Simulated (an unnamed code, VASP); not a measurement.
# Cross-check of Be53C27 (V_Be) between VASP and the unnamed code, part 2 of 2

One calculation is typed for both programs; each brings its own data sets. How far apart do they land? The structure shown is the end of the unnamed-code relaxation below.

VASP 6.6.1 and the unnamed code.

So far: Starting point; the unnamed code: relaxation, PBE0.

In doubt: the hybrid run may have settled on a false gap or state (step 2), so the values of those runs are not to be relied on; a hybrid run on one k-point (step 2), which bears on gaps, levels and energies.

### Step 3. VASP: single point, PBE0

Level of this step: PBE0, spin-polarised from a ferromagnetic start; plane waves and PAW (Be, C) (VASP).

The same cell, functional and mesh now go to VASP, with its own data sets.

Lines of VASP's logs that name or quote its potential files are left out.

The run reads the wave functions of an earlier VASP run, which isn't shown here.

INCAR reads:

```
SYSTEM = Be53C27
PREC = Accurate
ENCUT = 520
EDIFF = 1E-06
NELM = 100
ISMEAR = 0
SIGMA = 0.01
LREAL = Auto
ALGO = Normal
LHFCALC = .TRUE.
AEXX = 0.25
GGA = PE
LASPH = .TRUE.
NBANDS = 163
ISPIN = 2
MAGMOM = 0 -0 0 -0 0 -0 0 -0 0 -0 -0 -0 0 -0 -0 -0 -0 -0 -0 -0 -0 -0 -0 -0 -0 -0 -0 -0 -0 -0 -0 -0 -0 -0 -0 -0 -0 -0 -0 -0 -0 -0 -0 -0 -0 -0 -0 -0 -0 -0 -0 -0 -0 0.05 0.06 0.05 0.06 0.06 0.06 0.05 0.06 0.06 0.06 0.06 0.06 0.06 0.06 0.06 0.06 0.06 0.06 0.05 0.06 0.06 0.06 0.05 0.06 0.06 0.06 0.05
PRECFOCK = Fast
LORBIT = 11
LWAVE = .FALSE.
LCHARG = .FALSE.
ISIF = 2
NUPDOWN = 2
```

POSCAR reads:

```
Be53C27
1.0
    0.0000000000      6.4586747700      6.4586747700
    6.4586747700      0.0000000000      6.4586747700
    6.4586747700      6.4586747700      0.0000000000
Be C
53 27
Direct
    0.2488300000      0.2505600000      0.2497900000
    0.0846600000      0.0836200000      0.0828400000
    0.2617000000      0.2624900000      0.5714100000
    0.0846500000      0.0836200000      0.4158600000
    0.2488100000      0.2505700000      0.9177700000
    0.0877400000      0.0866700000      0.7462900000
    0.2617400000      0.5721300000      0.2617400000
    0.0846600000      0.4166300000      0.0828500000
    0.2617600000      0.5721300000      0.5713800000
    0.0881300000      0.4149800000      0.4141900000
    0.2504800000      0.5835900000      0.9164400000
    0.0881500000      0.4149800000      0.7496700000
    0.2488200000      0.9185500000      0.2497900000
    0.0877500000      0.7470300000      0.0859300000
    0.2504800000      0.9172000000      0.5828300000
    0.0881400000      0.7504300000      0.4142100000
    0.2504800000      0.9172000000      0.9164500000
    0.0877400000      0.7470400000      0.7462900000
    0.5698600000      0.2638900000      0.2631300000
    0.4178600000      0.0835500000      0.0827700000
    0.5697800000      0.2639500000      0.5700400000
    0.4165600000      0.0867000000      0.4140800000
    0.5824400000      0.2518100000      0.9163600000
    0.4165700000      0.0867000000      0.7496700000
    0.5698300000      0.5708300000      0.2631700000
    0.4165500000      0.4148400000      0.0859300000
    0.5826100000      0.5835400000      0.5827900000
    0.5826100000      0.5835500000      0.9180200000
    0.4165700000      0.4148000000      0.7496800000
    0.5824500000      0.9171200000      0.2510400000
    0.4165600000      0.7504200000      0.0859400000
    0.5826100000      0.9187900000      0.5827900000
    0.4165600000      0.7504300000      0.4140600000
    0.5824300000      0.9171200000      0.9163600000
    0.4193700000      0.7497000000      0.7489600000
    0.9168700000      0.2505500000      0.2497600000
    0.7482300000      0.0866500000      0.0859000000
    0.9158900000      0.2518100000      0.5827800000
    0.7518100000      0.0867200000      0.4142400000
    0.9159100000      0.2518100000      0.9164900000
    0.7481800000      0.0866800000      0.7462000000
    0.9159000000      0.5835400000      0.2510300000
    0.7518100000      0.4150000000      0.0859600000
    0.9179300000      0.5835200000      0.5827600000
    0.7518100000      0.4149900000      0.4142500000
    0.9159000000      0.5835300000      0.9165000000
    0.7511400000      0.4180800000      0.7488800000
    0.9159100000      0.9172400000      0.2510400000
    0.7482100000      0.7469800000      0.0859000000
    0.9158800000      0.9172600000      0.5827700000
    0.7511500000      0.7496400000      0.4173200000
    0.9159400000      0.9175200000      0.9167500000
    0.7511400000      0.7496500000      0.7488800000
    0.0006400000      0.0007400000      0.9999900000
    0.0009500000      0.0007500000      0.3326500000
    0.0006400000      0.0007300000      0.6656200000
    0.0009600000      0.3334000000      0.0000000000
    0.0009500000      0.3334000000      0.3326400000
    0.0003900000      0.3348200000      0.6658900000
    0.0006500000      0.6663600000      0.9999800000
    0.0003800000      0.6666400000      0.3340700000
    0.0003800000      0.6666400000      0.6658900000
    0.3337700000      0.0006700000      0.9999200000
    0.3337700000      0.0006700000      0.3326300000
    0.3345500000      0.0003000000      0.6660600000
    0.3337700000      0.3333800000      0.9999200000
    0.3292900000      0.3291900000      0.3284300000
    0.3292900000      0.3291800000      0.6800900000
    0.3345600000      0.6668100000      0.9995500000
    0.3293100000      0.6808300000      0.3284200000
    0.3345500000      0.6667900000      0.6660500000
    0.6667900000      0.0005600000      0.9998200000
    0.6668900000      0.0000800000      0.3341100000
    0.6668800000      0.0000800000      0.6659100000
    0.6668900000      0.3348700000      0.9993300000
    0.6809700000      0.3291800000      0.3284200000
    0.6668900000      0.3348700000      0.6659100000
    0.6668900000      0.6666600000      0.9993100000
    0.6669000000      0.6666500000      0.3341000000
    0.6669700000      0.6671600000      0.6664100000
```

KPOINTS reads:

```
Automatic mesh
0
Gamma
1 1 1
0 0 0
```

The projector-augmented-wave data sets are Be and C (PBE family, release 64).

The run is started by

```
> export OMP_NUM_THREADS=3
> mpirun -np 1 vasp_gam
```

Numbers of over 12 decimals in the logs are rounded to 6 here.

The log of the run:

```text
[banner, memory and clock lines left out]
running    1 mpi-ranks, on    1 nodes
[...]
Offloading initialized ...    1 GPUs detected
[...]
LDA part: xc-table for (Slater+PW92), standard interpolation
 found WAVECAR, reading the header
 POSCAR, INCAR and KPOINTS ok, starting setup
[...]
reading WAVECAR
 the WAVECAR file was read successfully
 initial charge from wavefunction
 entering main loop
       N       E                     dE             d eps       ncg     rms          rms(c)
DAV:   1    -0.519227298895E+03   -0.51923E+03   -0.55922E+00   664   0.752E+00    0.228E+00
DAV:   2    -0.519273395759E+03   -0.46097E-01   -0.10577E-01   728   0.826E-01    0.169E+00
DAV:   3    -0.519266077426E+03    0.73183E-02   -0.49725E-03   728   0.168E-01    0.954E-01
DAV:   4    -0.519263015079E+03    0.30623E-02   -0.10728E-03   712   0.902E-02    0.542E-01
[...]
DAV:   9    -0.519261523582E+03    0.85707E-05   -0.35920E-06   608   0.577E-03    0.311E-02
DAV:  10    -0.519261521944E+03    0.16383E-05   -0.14201E-06   344   0.375E-03    0.171E-02
DAV:  11    -0.519261522199E+03   -0.25460E-06   -0.68866E-07   344   0.255E-03
   1 F= -.51926152E+03 E0= -.51926152E+03  d E =-.467866E-12  mag=     2.0000
```

From OUTCAR (step 3):

```text
  FREE ENERGIE OF THE ION-ELECTRON SYSTEM (eV)
  ---------------------------------------------------
  free  energy   TOTEN  =      -519.2615221986 eV

  energy  without entropy=     -519.2615221986  energy(sigma->0) =     -519.26152220

 magnetization (x)
# of ion       s       p       d       tot
------------------------------------------
    1       -0.002  -0.001   0.000  -0.003
    2       -0.002  -0.004   0.000  -0.006
    3       -0.001   0.000   0.000  -0.001
    4       -0.002  -0.004   0.000  -0.006
    5       -0.002  -0.001   0.000  -0.003
    6       -0.001  -0.003   0.000  -0.005
    7       -0.001   0.000   0.000  -0.001
    8       -0.002  -0.004   0.000  -0.006
    9       -0.001   0.000   0.000  -0.001
   10       -0.002  -0.004   0.000  -0.006
   11       -0.002  -0.003   0.000  -0.004
   12       -0.002  -0.004   0.000  -0.006
   13       -0.002  -0.001   0.000  -0.003
[...]
--------------------------------------------------
tot          0.004   1.179   0.000   1.183
```

The run ends at a pressure of 0.68 GPa, with forces up to 0.033 eV/Å.

### Step 4. Side by side

Known differences besides the potentials themselves: exact exchange at q = 0 is treated differently, which shows on coarse meshes; VASP keeps PBE cores, the unnamed code makes them for the functional; fixed occupations in the unnamed code, narrow Gaussian smearing in VASP; the cutoff is 420 eV in the unnamed code and 520 eV in VASP (PREC = Accurate, projectors in real space); VASP takes a coarser grid for exact exchange (PRECFOCK = Fast); site moments are counted in spheres of each program's own size. Total energies have different zeros and are not compared.

The two programs side by side:

```csv
quantity,unnamed code,VASP,difference
"total moment, fixed by the input (μB)",2.00,2.00,0.00
moment on C64 (μB),0.06,0.06,+0.01
moment on C63 (μB),0.06,0.06,+0.01
moment on C66 (μB),0.06,0.06,+0.01
moment on C67 (μB),0.06,0.06,0.00
moment on C70 (μB),0.06,0.06,0.00
moment on C68 (μB),0.06,0.06,0.00
moment on C55 (μB),0.06,0.05,0.00
moment on C57 (μB),0.06,0.05,0.00
```

### Step 5. What came out

```yaml
difference_in_moment_on_c64_single_point_pbe0: 0.0050 μB
```

**Reading.** The difference in moment on C64 is 0.0050 μB (single point, PBE0). Such differences can come from data sets, numerical settings and the points named under the comparisons, not from the functional's error against experiment.

[Lines on the potential files, build, host, timing and source positions are cut from VASP's logs without a mark.]

[Logs are printed without paths, hosts, clocks, repeated set-up lines and the standing remarks that a program may print on its own settings, such as how far it seeks lower states.]

[Hosts, paths, dates, database ids (printed as entryN), source tags and the programs' standing remarks are cut or masked in the printed files.]

[VASP runs that did not converge can be left out without a line of their own.]
